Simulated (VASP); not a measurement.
# CuS (P3m1) in VASP: a series of runs

Runs on CuS. Level: PBEsol. Tasks: single point.

All numbers are computed with VASP 6.6.1; they aren't measurements. Logs are shortened: lines on timing, memory, paths and dates and some standing lists are left out, and cuts for length are marked.

### 1 The cell of the first run

Symmetry: P3m1, No. 156, trigonal system. Conventional cell: a = 3.623 Å, b = 3.623 Å, c = 5.320 Å, α = 90.00°, β = 90.00°, γ = 120.00°. Within 2.8 Å of Cu (site symmetry 3m) lie 3 S at 2.15 Å. S (site symmetry 3m) has 3 Cu at 2.15 Å within 2.8 Å.

### 2 Single point, PBEsol

Contents of INCAR:

```
SYSTEM = CuS
PREC = Accurate
ENCUT = 520
EDIFF = 1E-6
ISMEAR = 0
SIGMA = 0.15
LREAL = .FALSE.
LASPH = .TRUE.
NELM = 100
ALGO = Normal
ISIF = 2
LWAVE = .FALSE.
LCHARG = .TRUE.
GGA = PS
LELF = .TRUE.
LVHAR = .TRUE.
NBANDS = 16
```

Contents of KPOINTS:

```
Automatic mesh
0
G
  18 18 10
  0 0 0
```

Contents of POSCAR:

```
CuS
1.0
    3.6230013332      0.0000000000      0.0000000000
   -1.8115006666      3.1376111925      0.0000000000
    0.0000000000      0.0000000000      5.3203560000
Cu S
1 1
Direct
    0.3333333333      0.6666666667      0.9842140000
    0.6666666667      0.3333333333      0.8916460000
```

Potentials or basis: VASP PAW PBE potentials, release 64 (Cu, S).

Run with:

```console
$ cat potpaw_PBE.64/Cu/POTCAR potpaw_PBE.64/S/POTCAR > POTCAR
$ mpirun -np 1 vasp_std > vasp.out
```

OUTCAR:

```text
SYSTEM = CuS
   PREC = Accurate
   ENCUT = 520
   EDIFF = 1E-6
   ISMEAR = 0
   LREAL = .FALSE.
   LASPH = .TRUE.
   NELM = 100
   ISIF = 2
   GGA = PS

 ion  position               nearest neighbor table
   1  0.333  0.667  0.984-   2 2.15   2 2.15   2 2.15
   2  0.667  0.333  0.892-   1 2.15   1 2.15   1 2.15

  LATTYP: Found a hexagonal cell.
 ALAT       =     3.6230013332
 C/A-ratio  =     1.4684940773

  Lattice vectors:

 A1 = (   3.6230013332,   0.0000000000,   0.0000000000)
 A2 = (  -1.8115006666,   3.1376111925,   0.0000000000)
 A3 = (   0.0000000000,   0.0000000000,   5.3203560000)

Analysis of symmetry for initial positions (statically):
=====================================================================
 Subroutine PRICEL returns:
 Original cell was already a primitive cell.

 Routine SETGRP: Setting up the symmetry group for a
 hexagonal supercell.

 Subroutine GETGRP returns: Found  6 space group operations
 (whereof  6 operations were pure point group operations)
 out of a pool of 24 trial point group operations.

The static configuration has the point symmetry C_3v.

Analysis of symmetry for dynamics (positions and initial velocities):
=====================================================================
 Subroutine PRICEL returns:
 Original cell was already a primitive cell.

 Routine SETGRP: Setting up the symmetry group for a
 hexagonal supercell.

 Subroutine GETGRP returns: Found  6 space group operations
 (whereof  6 operations were pure point group operations)
 out of a pool of 24 trial point group operations.

The dynamic configuration has the point symmetry C_3v.

 Subroutine INISYM returns: Found  6 space group operations
 (whereof  6 operations are pure point group operations),
 and found     1 'primitive' translations

----------------------------------------------------------------------------------------

                                     Primitive cell

  volume of cell :      60.4795

  direct lattice vectors                    reciprocal lattice vectors
     3.623001333  0.000000000  0.000000000     0.276014251  0.159356902  0.000000000
    -1.811500667  3.137611193  0.000000000     0.000000000  0.318713804  0.000000000
     0.000000000  0.000000000  5.320356000     0.000000000  0.000000000  0.187957347

  length of vectors
     3.623001333  3.623001333  5.320356000     0.318713804  0.318713804  0.187957347

  position of ions in fractional coordinates (direct lattice)
     0.333333333  0.666666667  0.984214000
     0.666666667  0.333333333  0.891646000

  ion indices of the primitive-cell ions
   primitive index   ion index
                 1           1
                 2           2

----------------------------------------------------------------------------------------

 KPOINTS: Automatic mesh

Automatic generation of k-mesh.
 Grid dimensions read from file:
 generate k-points for:   18   18   10

 Generating k-lattice:

  Cartesian coordinates                     Fractional coordinates (reciprocal lattice)
     0.015334125  0.008853161  0.000000000     0.055555556  0.000000000  0.000000000
     0.000000000  0.017706322  0.000000000     0.000000000  0.055555556  0.000000000
     0.000000000  0.000000000  0.018795735     0.000000000  0.000000000  0.100000000

  Length of vectors
     0.017706322  0.017706322  0.018795735

  Shift w.r.t. Gamma in fractional coordinates (k-lattice)
     0.000000000  0.000000000  0.000000000

 Subroutine IBZKPT returns following result:
 ===========================================

 Found    330 irreducible k-points:

 Following reciprocal coordinates:
            Coordinates               Weight
  0.000000  0.000000  0.000000      1.000000
  0.055556  0.000000  0.000000      6.000000
  0.111111  0.000000  0.000000      6.000000
  0.166667  0.000000  0.000000      6.000000
  0.222222  0.000000  0.000000      6.000000
  0.277778  0.000000  0.000000      6.000000
[... 16 lines left out ...]
  0.333333  0.111111  0.000000     12.000000
  0.388889  0.111111  0.000000     12.000000
 [... further k-points ...]
   k-points           NKPTS =    330   k-points in BZ     NKDIM =    330   number of bands    NBANDS=     16
   number of dos      NEDOS =    301   number of ions     NIONS =      2
   total plane-waves  NPLWV =  31360
   dimension x,y,z NGX =    28 NGY =   28 NGZ =   40
   dimension x,y,z NGXF=    56 NGYF=   56 NGZF=   80
   ions per type =               1   1
   NGX,Y,Z   is equivalent  to a cutoff of  12.85, 12.85, 12.50 a.u.
   NGXF,Y,Z  is equivalent  to a cutoff of  25.70, 25.70, 25.00 a.u.
 SYSTEM =  CuS
   PREC   = accura    normal or accurate (medium, high low for compatibility)
   ISTART =      0    job   : 0-new  1-cont  2-samecut
   ICHARG =      2    charge: 1-file 2-atom 10-const
   ISPIN  =      1    spin polarized calculation?
   LNONCOLLINEAR =      F non collinear calculations
   LSORBIT =      F    spin-orbit coupling
   LASPH  =      T    aspherical Exc in radial PAW
   ENCUT  =  520.0 eV  38.22 Ry    6.18 a.u.   6.74  6.74  9.89*2*pi/ulx,y,z
   NELM   =    100;   NELMIN=  2; NELMDL= -5     # of ELM steps
   EDIFF  = 0.1E-05   stopping-criterion for ELM
   LREAL  =      F    real-space projection
   EDIFFG = 0.1E-04   stopping-criterion for IOM
   NSW    =      0    number of steps for IOM
   IBRION =     -1    ionic relax: 0-MD 1-quasi-New 2-CG
   NFREE  =      0    steps in history (QN), initial steepest desc. (CG)
   ISIF   =      2    stress and relaxation
   ISYM   =      2    0-nonsym 1-usesym 2-fastsym
   POTIM  = 0.5000    time-step for ionic-motion
   TEBEG  =    0.0;   TEEND  =   0.0 temperature during run
   PSTRESS=    0.0 pullay stress
   NELECT =      17.0000    total number of electrons
   NUPDOWN=      -1.0000    fix difference up-down
   EMIN   =  10.00;   EMAX   =-10.00  energy-range for DOS
   EFERMI =   0.00;   METHOD = LEGACY
   ISMEAR =     0;   SIGMA  =   0.15  broadening in eV -4-tet -1-fermi 0-gaus
   EFERMI_NEDOS =   21; number of points for ismear=-14 and -15
   IALGO  =     38    algorithm
   IMIX   =      4    mixing-type and parameters
     AMIX     =   0.40;   BMIX     =  1.00
     AMIX_MAG =   1.60;   BMIX_MAG =  1.00
  volume/ion in A,a.u.               =      30.24       204.07
  Fermi-wavevector in a.u.,A,eV,Ry     =   1.072396  2.026534 15.647140  1.150032
  Thomas-Fermi vector in A             =   2.208164
   LORBIT       =      0    0 simple, 1 ext, 2 COOP (PROOUT), +10 PAW based schemes
   GGA     = PS    functional components
   LHFCALC =     F    Hartree Fock is set to
   AEXX    =    0.0000 exact exchange contribution
   IVDW    =     0    specifies the selected vdW correction
   LEPSILON=     F    determine dielectric tensor
   LRPA    =     F    only Hartree local field effects (RPA)
 non-spin polarized calculation
 Gauss-broadening in eV      SIGMA  =   0.15
  energy-cutoff  :      520.00
  volume of cell :       60.48
 maximum number of plane-waves:      1647
   NGX = 13   NGY = 13   NGZ = 19

 number of electron      17.0000006 magnetization

 Free energy of the ion-electron system (eV)
  ---------------------------------------------------
  ext. energy  EPLUGINS =         0.00000000
  ---------------------------------------------------
  free energy    TOTEN  =        -8.37626285 eV

  energy without entropy =       -8.35044298  energy(sigma->0) =       -8.36335292

 E-fermi :  -0.2306     XC(G=0):  -7.2273

 val. band max:       -0.2314442457   @ k =   0.3333   0.2778   0.0000
 cond. band min:      -0.2229814539   @ k =   0.3333   0.3333   0.1000
 fundamental gap:      0.0084627918
 Fermi energy:        -0.2305681064

 k-point     1 :       0.0000    0.0000    0.0000
  band No.  band energies     occupation
      1     -13.0579      2.00000
      2      -4.5308      2.00000
      3      -4.5308      2.00000
      4      -3.2409      2.00000
      5      -2.4969      2.00000
      6      -2.4969      2.00000
[... 8 lines left out ...]
     15      13.1548      0.00000
     16      13.1548      0.00000

 k-point     2 :       0.0556    0.0000    0.0000
  band No.  band energies     occupation
      1     -13.0349      2.00000
      2      -4.5512      2.00000
      3      -4.5162      2.00000
      4      -3.2412      2.00000
      5      -2.4991      2.00000
      6      -2.4934      2.00000
[... 8 lines left out ...]
     15      13.0914      0.00000
     16      13.2019      0.00000

 k-point     3 :       0.1111    0.0000    0.0000
  band No.  band energies     occupation
      1     -12.9676      2.00000
      2      -4.6103      2.00000
      3      -4.4732      2.00000
      4      -3.2423      2.00000
      5      -2.5054      2.00000
      6      -2.4817      2.00000
[... 8 lines left out ...]
     15      12.9264      0.00000
     16      13.2868      0.00000

 k-point     4 :       0.1667    0.0000    0.0000
  band No.  band energies     occupation
      1     -12.8612      2.00000
      2      -4.7019      2.00000
      3      -4.4044      2.00000
      4      -3.2445      2.00000
      5      -2.5148      2.00000
      6      -2.4598      2.00000
[... 8 lines left out ...]
     15      12.7164      0.00000
     16      13.2207      0.00000

 k-point     5 :       0.2222    0.0000    0.0000
  band No.  band energies     occupation
      1     -12.7248      2.00000
      2      -4.8173      2.00000
      3      -4.3144      2.00000
      4      -3.2465      2.00000
      5      -2.5258      2.00000
      6      -2.4283      2.00000
[... 8 lines left out ...]
     15      12.5260      0.00000
     16      12.7968      0.00000

 k-point     6 :       0.2778    0.0000    0.0000
  band No.  band energies     occupation
      1     -12.5714      2.00000
      2      -4.9451      2.00000
      3      -4.2104      2.00000
      4      -3.2452      2.00000
      5      -2.5365      2.00000
      6      -2.3918      2.00000
[... 8 lines left out ...]
     15      12.1140      0.00000
     16      12.4378      0.00000

 k-point     7 :       0.3333    0.0000    0.0000
  band No.  band energies     occupation
      1     -12.4184      2.00000
      2      -5.0723      2.00000
      3      -4.1033      2.00000
      4      -3.2361      2.00000
      5      -2.5451      2.00000
      6      -2.3591      2.00000
[... 8 lines left out ...]
     15      11.6896      0.00000
     16      12.6007      0.00000

 k-point     8 :       0.3889    0.0000    0.0000
  band No.  band energies     occupation
      1     -12.2863      2.00000
      2      -5.1831      2.00000
      3      -4.0073      2.00000
      4      -3.2153      2.00000
      5      -2.5505      2.00000
      6      -2.3699      2.00000
[... 8 lines left out ...]
     15      11.7525      0.00000
     16      13.0909      0.00000

 k-point     9 :       0.4444    0.0000    0.0000
  band No.  band energies     occupation
      1     -12.1962      2.00000
      2      -5.2598      2.00000
      3      -3.9396      2.00000
      4      -3.1848      2.00000
      5      -2.5529      2.00000
      6      -2.5494      2.00000
[... 8 lines left out ...]
     15      11.7896      0.00000
     16      13.6452      0.00000
[... 172 lines left out ...]
 k-point    19 :       0.1111    0.1111    0.0000
  band No.  band energies     occupation
      1     -12.8007      2.00000
      2      -4.7424      2.00000
      3      -4.3743      2.00000
      4      -3.2454      2.00000
      5      -2.5246      2.00000
      6      -2.4426      2.00000
[... 8 lines left out ...]
     15      12.1466      0.00000
     16      13.7503      0.00000

 k-point    20 :       0.1667    0.1111    0.0000
  band No.  band energies     occupation
      1     -12.6700      2.00000
      2      -4.8377      2.00000
      3      -4.2977      2.00000
      4      -3.2466      2.00000
      5      -2.5391      2.00000
      6      -2.4093      2.00000
[... 8 lines left out ...]
     15      11.6938      0.00000
     16      13.4668      0.00000

 k-point    21 :       0.2222    0.1111    0.0000
  band No.  band energies     occupation
      1     -12.5236      2.00000
      2      -4.9392      2.00000
      3      -4.2096      2.00000
      4      -3.2453      2.00000
      5      -2.5536      2.00000
      6      -2.3734      2.00000
[... 8 lines left out ...]
     15      11.4192      0.00000
     16      12.9911      0.00000

 k-point    22 :       0.2778    0.1111    0.0000
  band No.  band energies     occupation
      1     -12.3783      2.00000
      2      -5.0357      2.00000
      3      -4.1178      2.00000
      4      -3.2387      2.00000
      5      -2.5675      2.00000
      6      -2.3456      2.00000
[... 8 lines left out ...]
     15      11.1309      0.00000
     16      13.1148      0.00000

 k-point    23 :       0.3333    0.1111    0.0000
  band No.  band energies     occupation
      1     -12.2535      2.00000
      2      -5.1159      2.00000
      3      -4.0339      2.00000
      4      -3.2235      2.00000
      5      -2.5910      2.00000
      6      -2.3671      2.00000
[... 8 lines left out ...]
     15      11.3520      0.00000
     16      13.1568      0.00000

 k-point    24 :       0.3889    0.1111    0.0000
  band No.  band energies     occupation
      1     -12.1685      2.00000
      2      -5.1694      2.00000
      3      -3.9727      2.00000
      4      -3.1993      2.00000
      5      -2.6706      2.00000
      6      -2.4719      2.00000
[... 8 lines left out ...]
     15      12.0802      0.00000
     16      13.0742      0.00000

 [... further k-points ...]

------------------------ aborting loop because EDIFF is reached ----------------------------------------

  FORCE on cell =-STRESS in cart. coord.  units (eV):
  Direction    XX          YY          ZZ          XY          YZ          ZX
  --------------------------------------------------------------------------------------
  -------------------------------------------------------------------------------------
  Total       -0.1914128     -0.1914128     -0.1752275      0.0000000     -0.0000000      0.0000000
  in kB       -5.0707616     -5.0707616     -4.6419924      0.0000000     -0.0000000      0.0000000
  external PRESSURE =      -4.9278386 kB  Pullay stress =       0.0000000 kB

 VOLUME and BASIS-vectors are now :
 -----------------------------------------------------------------------------
  energy-cutoff  :      520.00
  volume of cell :       60.48
      direct lattice vectors                 reciprocal lattice vectors
     3.623001333  0.000000000  0.000000000     0.276014251  0.159356902  0.000000000
    -1.811500667  3.137611193  0.000000000     0.000000000  0.318713804  0.000000000
     0.000000000  0.000000000  5.320356000     0.000000000  0.000000000  0.187957347

 POSITION                                       TOTAL-FORCE (eV/Angst)
 -----------------------------------------------------------------------------------
     -0.00000      2.09174      5.23637         0.000000      0.000000     -0.153384
      1.81150      1.04587      4.74387        -0.000000     -0.000000      0.153384
 -----------------------------------------------------------------------------------
    total drift:                                0.000001      0.000000      0.001978

  FREE ENERGIE OF THE ION-ELECTRON SYSTEM (eV)
  ---------------------------------------------------
  free  energy   TOTEN  =        -8.3762628488 eV

  energy  without entropy=       -8.3504429826  energy(sigma->0) =       -8.36335292
```

Wall time 2.6 min (1 thread of Intel Xeon Platinum 8559C (Emerald Rapids), shared host); peak memory 0.42 GiB.

Results:

```yaml
Free_energy: -8.3763 eV
Pressure: -0.5 GPa
Largest_force: 0.153 eV/Å
Band_gap_on_the_k_mesh: zero (an odd number of electrons rules out a gap without spin polarisation)
```

Forces on the atoms (eV/Å):
```
Cu   0.000  0.000 -0.153
S    0.000  0.000  0.153
```

Caveat: the PAW data sets were made with another functional, which shifts forces and pressure a little. With open d or f shells a metallic result of PBEsol can be an artefact of self-interaction; +U or a hybrid may open a gap.

(Continued in part 2 of 2.)
